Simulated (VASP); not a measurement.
# CuB18N18 (a cell with a defect) in VASP: a series of runs, part 2 of 3

VASP 6.6.1. Earlier steps stand in the parts before.

**3. Single point, PBE**

Contents of INCAR:

```
ALGO = Normal
EDIFF = 1E-6
ENCUT = 520
GGA = PE
GGA_COMPAT = F
ISIF = 2
ISMEAR = 0
LASPH = T
LCHARG = F
LREAL = Auto
LWAVE = F
NBANDS = 102
NELECT = 156.0
NELM = 120
PREC = Accurate
SIGMA = 0.01
```

Contents of KPOINTS:

```
Automatic mesh
0
Gamma
  1 1 1
  0.25 0.25 0.25
```

Contents of POSCAR:

```
CuB18N18
1.0
    7.4650312844      0.0000000000      0.0000000000
   -3.7325156422      6.4649067324      0.0000000000
    0.0000000000      0.0000000000      6.4954828762
B N Cu
18 18 1
Direct
    0.1448680331      0.1855845380      0.2368009378
    0.1884653002      0.1477487954      0.7631990622
    0.1449827501      0.5190432658      0.2302012812
    0.1878138056      0.4808505902      0.7694853457
    0.1455195277      0.8524827432      0.2305146543
    0.1883505832      0.8142900675      0.7697987188
    0.4786951611      0.1851993260      0.2272799430
    0.5213248865      0.1477894790      0.7734906790
    0.4771334563      0.5175266475      0.2265024419
    0.5201909581      0.4800237789      0.7719049704
    0.4772008403      0.8535433051      0.2126361365
    0.5196651538      0.8153201593      0.7959520725
    0.8120084468      0.1855438543      0.2265093210
    0.8546381722      0.1481340073      0.7727200570
    0.8136681795      0.5180131740      0.2040479275
    0.8561324930      0.4797900282      0.7873638635
    0.8131423752      0.8533095544      0.2280950296
    0.8561998770      0.8158066858      0.7734975581
    0.0782886160      0.2578128730      0.7614533430
    0.2550447173      0.0755204604      0.2385466570
    0.0790137255      0.5913418349      0.7679033243
    0.2545590439      0.4086302446      0.2354937353
    0.0787742894      0.9247030887      0.7645062647
    0.2543196078      0.7419914985      0.2320966757
    0.4106380633      0.2569922746      0.7652747901
    0.5888497922      0.0758481477      0.2271984924
    0.4108611816      0.5920369379      0.7809408743
    0.5893875150      0.4076445467      0.2196961059
    0.4105741642      0.9250623443      0.7759059929
    0.5874012916      0.7438037559      0.2070805708
    0.7444835411      0.2574851857      0.7728015076
    0.9226952701      0.0763410588      0.2347252099
    0.7459320417      0.5895295775      0.7929194292
    0.9227591692      0.4082709890      0.2240940071
    0.7439458183      0.9256887866      0.7803038941
    0.9224721517      0.7412963955      0.2190591257
    0.6666666667      0.6666666667      0.5000000000
```

Potentials or basis: VASP PAW PBE potentials, release 64 (B, N, Cu).

Command:

```bash
cat potpaw_PBE.64/B/POTCAR potpaw_PBE.64/N/POTCAR potpaw_PBE.64/Cu/POTCAR > POTCAR
mpirun -np 1 vasp_std > vasp.out
```

OUTCAR:

```text
EDIFF = 1E-6
   ENCUT = 520
   GGA = PE
   ISIF = 2
   ISMEAR = 0
   LASPH = T
   LREAL = Auto
   NELECT = 156.0
   NELM = 120
   PREC = Accurate

 ion  position               nearest neighbor table
   1  0.145  0.186  0.237-  20 1.42  32 1.44  22 1.44
   2  0.188  0.148  0.763-  19 1.42  25 1.44  23 1.44
   3  0.145  0.519  0.230-  22 1.42  34 1.44  24 1.44
   4  0.188  0.481  0.769-  21 1.42  19 1.44  27 1.44
   5  0.146  0.852  0.231-  24 1.42  20 1.44  36 1.44
   6  0.188  0.814  0.770-  23 1.42  29 1.44  21 1.44
   7  0.479  0.185  0.227-  26 1.42  28 1.44  20 1.45
   8  0.521  0.148  0.773-  25 1.42  29 1.44  31 1.44
   9  0.477  0.518  0.227-  28 1.44  22 1.44  30 1.47  37 2.20
  10  0.520  0.480  0.772-  27 1.43  25 1.44  33 1.47  37 2.18
  11  0.477  0.854  0.213-  30 1.42  26 1.44  24 1.45
  12  0.520  0.815  0.796-  29 1.42  27 1.45  35 1.45
  13  0.812  0.186  0.227-  32 1.42  34 1.44  26 1.44
  14  0.855  0.148  0.773-  31 1.42  35 1.44  19 1.45
  15  0.814  0.518  0.204-  34 1.42  36 1.45  28 1.45
  16  0.856  0.480  0.787-  33 1.42  31 1.44  21 1.45
  17  0.813  0.853  0.228-  36 1.43  32 1.44  30 1.47  37 2.18
[... 4 lines left out ...]
  22  0.255  0.409  0.235-   3 1.42   9 1.44   1 1.44
  23  0.079  0.925  0.765-   6 1.42  18 1.44   2 1.44
  24  0.254  0.742  0.232-   5 1.42   3 1.44  11 1.45
  25  0.411  0.257  0.765-   8 1.42   2 1.44  10 1.44
  26  0.589  0.076  0.227-   7 1.42  11 1.44  13 1.44
  27  0.411  0.592  0.781-  10 1.43   4 1.44  12 1.45
  28  0.589  0.408  0.220-   9 1.44   7 1.44  15 1.45
  29  0.411  0.925  0.776-  12 1.42   6 1.44   8 1.44
  30  0.587  0.744  0.207-  11 1.42  17 1.47   9 1.47  37 2.15
  31  0.744  0.257  0.773-  14 1.42  16 1.44   8 1.44
  32  0.923  0.076  0.235-  13 1.42   1 1.44  17 1.44
  33  0.746  0.590  0.793-  16 1.42  10 1.47  18 1.47  37 2.15
  34  0.923  0.408  0.224-  15 1.42   3 1.44  13 1.44
  35  0.744  0.926  0.780-  18 1.44  14 1.44  12 1.45
  36  0.922  0.741  0.219-  17 1.43   5 1.44  15 1.45
  37  0.667  0.667  0.500-  33 2.15  30 2.15  17 2.18  10 2.18  18 2.20   9 2.20

  LATTYP: Found a hexagonal cell.
 ALAT       =     7.4650312844
 C/A-ratio  =     0.8701213202

  Lattice vectors:

 A1 = (   7.4650312844,   0.0000000000,   0.0000000000)
 A2 = (  -3.7325156422,   6.4649067324,   0.0000000000)
 A3 = (   0.0000000000,   0.0000000000,   6.4954828762)

Analysis of symmetry for initial positions (statically):
=====================================================================
 Subroutine PRICEL returns:
 Original cell was already a primitive cell.

 Routine SETGRP: Setting up the symmetry group for a
 hexagonal supercell.

 Subroutine GETGRP returns: Found  2 space group operations
 (whereof  1 operations were pure point group operations)
 out of a pool of 24 trial point group operations.

The static configuration has the point symmetry C_1 .
 The point group associated with its full space group is S_2 .

Analysis of symmetry for dynamics (positions and initial velocities):
=====================================================================
 Subroutine PRICEL returns:
 Original cell was already a primitive cell.

 Routine SETGRP: Setting up the symmetry group for a
 hexagonal supercell.

 Subroutine GETGRP returns: Found  2 space group operations
[... 131 lines left out ...]
  0.250000  0.250000  0.250000      2.000000
 -0.250000  0.500000  0.250000      2.000000
  0.500000  0.250000  0.250000      2.000000
 -0.250000 -0.250000  0.250000      2.000000
  0.250000  0.500000  0.250000      2.000000
  0.500000 -0.250000  0.250000      2.000000
   k-points           NKPTS =      6   k-points in BZ     NKDIM =      6   number of bands    NBANDS=    102
   number of dos      NEDOS =    301   number of ions     NIONS =     37
   total plane-waves  NPLWV = 150528
   dimension x,y,z NGX =    56 NGY =   56 NGZ =   48
   dimension x,y,z NGXF=   112 NGYF=  112 NGZF=   96
   ions per type =              18  18   1
   NGX,Y,Z   is equivalent  to a cutoff of  12.47, 12.47, 12.29 a.u.
   NGXF,Y,Z  is equivalent  to a cutoff of  24.94, 24.94, 24.57 a.u.
 SYSTEM =  unknown system
   PREC   = accura    normal or accurate (medium, high low for compatibility)
   ISTART =      0    job   : 0-new  1-cont  2-samecut
   ICHARG =      2    charge: 1-file 2-atom 10-const
   ISPIN  =      1    spin polarized calculation?
   LNONCOLLINEAR =      F non collinear calculations
   LSORBIT =      F    spin-orbit coupling
   LASPH  =      T    aspherical Exc in radial PAW
   ENCUT  =  520.0 eV  38.22 Ry    6.18 a.u.  13.88 13.88 12.08*2*pi/ulx,y,z
   NELM   =    120;   NELMIN=  2; NELMDL= -5     # of ELM steps
   EDIFF  = 0.1E-05   stopping-criterion for ELM
   LREAL  =      T    real-space projection
   EDIFFG = 0.1E-04   stopping-criterion for IOM
   NSW    =      0    number of steps for IOM
   IBRION =     -1    ionic relax: 0-MD 1-quasi-New 2-CG
   NFREE  =      0    steps in history (QN), initial steepest desc. (CG)
   ISIF   =      2    stress and relaxation
   ISYM   =      2    0-nonsym 1-usesym 2-fastsym
   POTIM  = 0.5000    time-step for ionic-motion
   TEBEG  =    0.0;   TEEND  =   0.0 temperature during run
   PSTRESS=    0.0 pullay stress
   NELECT =     156.0000    total number of electrons
   NUPDOWN=      -1.0000    fix difference up-down
   EMIN   =  10.00;   EMAX   =-10.00  energy-range for DOS
   EFERMI =   0.00;   METHOD = LEGACY
   ISMEAR =     0;   SIGMA  =   0.01  broadening in eV -4-tet -1-fermi 0-gaus
   EFERMI_NEDOS =   21; number of points for ismear=-14 and -15
   IALGO  =     38    algorithm
   IMIX   =      4    mixing-type and parameters
     AMIX     =   0.40;   BMIX     =  1.00
     AMIX_MAG =   1.60;   BMIX_MAG =  1.00
  volume/ion in A,a.u.               =       8.47        57.17
  Fermi-wavevector in a.u.,A,eV,Ry     =   1.297322  2.451584 22.899223  1.683045
  Thomas-Fermi vector in A             =   2.428722
   LORBIT       =      0    0 simple, 1 ext, 2 COOP (PROOUT), +10 PAW based schemes
   GGA     = PE    functional components
   LHFCALC =     F    Hartree Fock is set to
   AEXX    =    0.0000 exact exchange contribution
   IVDW    =     0    specifies the selected vdW correction
   LEPSILON=     F    determine dielectric tensor
   LRPA    =     F    only Hartree local field effects (RPA)
 non-spin polarized calculation
 Gauss-broadening in eV      SIGMA  =   0.01
  energy-cutoff  :      520.00
  volume of cell :      313.48
 maximum number of plane-waves:      8452
   NGX = 27   NGY = 27   NGZ = 25

 number of electron     155.9999990 magnetization

 Free energy of the ion-electron system (eV)
  ---------------------------------------------------
  ext. energy  EPLUGINS =         0.00000000
  ---------------------------------------------------
  free energy    TOTEN  =      -308.78868195 eV

  energy without entropy =     -308.78868195  energy(sigma->0) =     -308.78868195

 E-fermi :   6.5007     XC(G=0): -10.6174

 val. band max:        6.4034844830   @ k =   0.5000  -0.2500   0.2500
 cond. band min:       7.0827360106   @ k =   0.5000  -0.2500   0.2500
 fundamental gap:      0.6792515276
 Fermi energy:         6.5006647344

 k-point     1 :       0.2500    0.2500    0.2500
  band No.  band energies     occupation
      1     -14.7213      2.00000
      2     -14.3596      2.00000
      3     -14.2032      2.00000
      4     -14.1058      2.00000
      5     -13.8889      2.00000
      6     -13.7738      2.00000
[... 547 lines left out ...]
     89       9.7544      0.00000
     90       9.8469      0.00000
 [bands above 90 left out]

------------------------ aborting loop because EDIFF is reached ----------------------------------------

  FORCE on cell =-STRESS in cart. coord.  units (eV):
  Direction    XX          YY          ZZ          XY          YZ          ZX
  --------------------------------------------------------------------------------------
  -------------------------------------------------------------------------------------
  Total       40.8788273     35.2574663     21.6856788     -5.4365571      0.0721635      0.0831541
  in kB      208.9313801    180.2006459    110.8353417    -27.7862026      0.3688271      0.4249999
  external PRESSURE =     166.6557892 kB  Pullay stress =       0.0000000 kB

 VOLUME and BASIS-vectors are now :
 -----------------------------------------------------------------------------
  energy-cutoff  :      520.00
  volume of cell :      313.48
      direct lattice vectors                 reciprocal lattice vectors
     7.465031284  0.000000000  0.000000000     0.133957911  0.077340636  0.000000000
    -3.732515642  6.464906732  0.000000000     0.000000000  0.154681273  0.000000000
     0.000000000  0.000000000  6.495482876     0.000000000  0.000000000  0.153953142

 POSITION                                       TOTAL-FORCE (eV/Angst)
 -----------------------------------------------------------------------------------
      0.38875      1.19979      1.53814        -0.120959      0.200457      0.061670
      0.85542      0.95518      4.95735         0.120959     -0.200457     -0.061670
     -0.85504      3.35557      1.49527        -0.195843      0.061805     -0.077756
     -0.39275      3.10865      4.99818         0.215095      0.040853      0.064911
     -2.09560      5.51122      1.49730        -0.215095     -0.040853     -0.064911
     -1.63331      5.26431      5.00021         0.195843     -0.061805      0.077756
[... 29 lines left out ...]
      4.11938      4.79241      1.42289         0.365784     -0.022315      0.021591
      2.48834      4.30994      3.24774         0.000000      0.000000     -0.000000
 -----------------------------------------------------------------------------------
    total drift:                                0.000053      0.000072      0.000003

  FREE ENERGIE OF THE ION-ELECTRON SYSTEM (eV)
  ---------------------------------------------------
  free  energy   TOTEN  =      -308.7886819457 eV

  energy  without entropy=     -308.7886819457  energy(sigma->0) =     -308.78868195
```

It took 11 min on 1 thread of Intel Xeon Platinum 8259CL at 2.50GHz (Skylake/Cascade Lake), shared host; peak memory 0.44 GiB.

Results:

| Item | Value |
| --- | --- |
| Free energy | -308.7887 eV |
| Largest force | 0.367 eV/Å |

Forces in eV/Å, atoms in the order of the input:
```
B   -0.121  0.200  0.062
B    0.121 -0.200 -0.062
B   -0.196  0.062 -0.078
B    0.215  0.041  0.065
B   -0.215 -0.041 -0.065
B    0.196 -0.062  0.078
B   -0.141  0.050  0.083
B    0.173 -0.195 -0.010
B   -0.043  0.080  0.157
B    0.171 -0.166 -0.010
B   -0.047 -0.084  0.012
B    0.281  0.016  0.080
B   -0.173  0.195  0.010
B    0.141 -0.050 -0.083
B   -0.281 -0.016 -0.080
B    0.047  0.084 -0.012
B   -0.171  0.166  0.010
B    0.043 -0.080 -0.157
N   -0.120 -0.031 -0.024
N    0.120  0.031  0.024
N   -0.178  0.010  0.030
N    0.162 -0.201 -0.046
N   -0.162  0.201  0.046
N    0.178 -0.010 -0.030
N   -0.111  0.113  0.026
N    0.053  0.071  0.044
N   -0.366  0.022 -0.022
N    0.148  0.036 -0.121
N   -0.273  0.203 -0.095
N   -0.163 -0.024 -0.265
N   -0.053 -0.071 -0.044
N    0.111 -0.113 -0.026
N    0.163  0.024  0.265
N    0.273 -0.203  0.095
N   -0.148 -0.036  0.121
N    0.366 -0.022  0.022
Cu   0.000  0.000  0.000
```

Levels at points of the mesh, in eV from the Fermi level:
| k point | band 74 | band 75 | band 76 | band 77 | band 78 | band 79 | band 80 | band 81 | band 82 | band 83 |
| --- | --- | --- | --- | --- | --- | --- | --- | --- | --- | --- |
| (0.25, 0.25, 0.25) | -3.90 | -3.76 | -3.18 | -2.84 | -0.26 | 0.69 | 1.05 | 1.49 | 1.66 | 1.85 |

Caveat: the k points lie up to 0.97 Å⁻¹ apart; the cell carries a net charge on a neutralising background, which shifts energy and pressure; the cell is charged against a uniform background, so pressure and absolute levels hang on convention.

(Continued in part 3 of 3.)
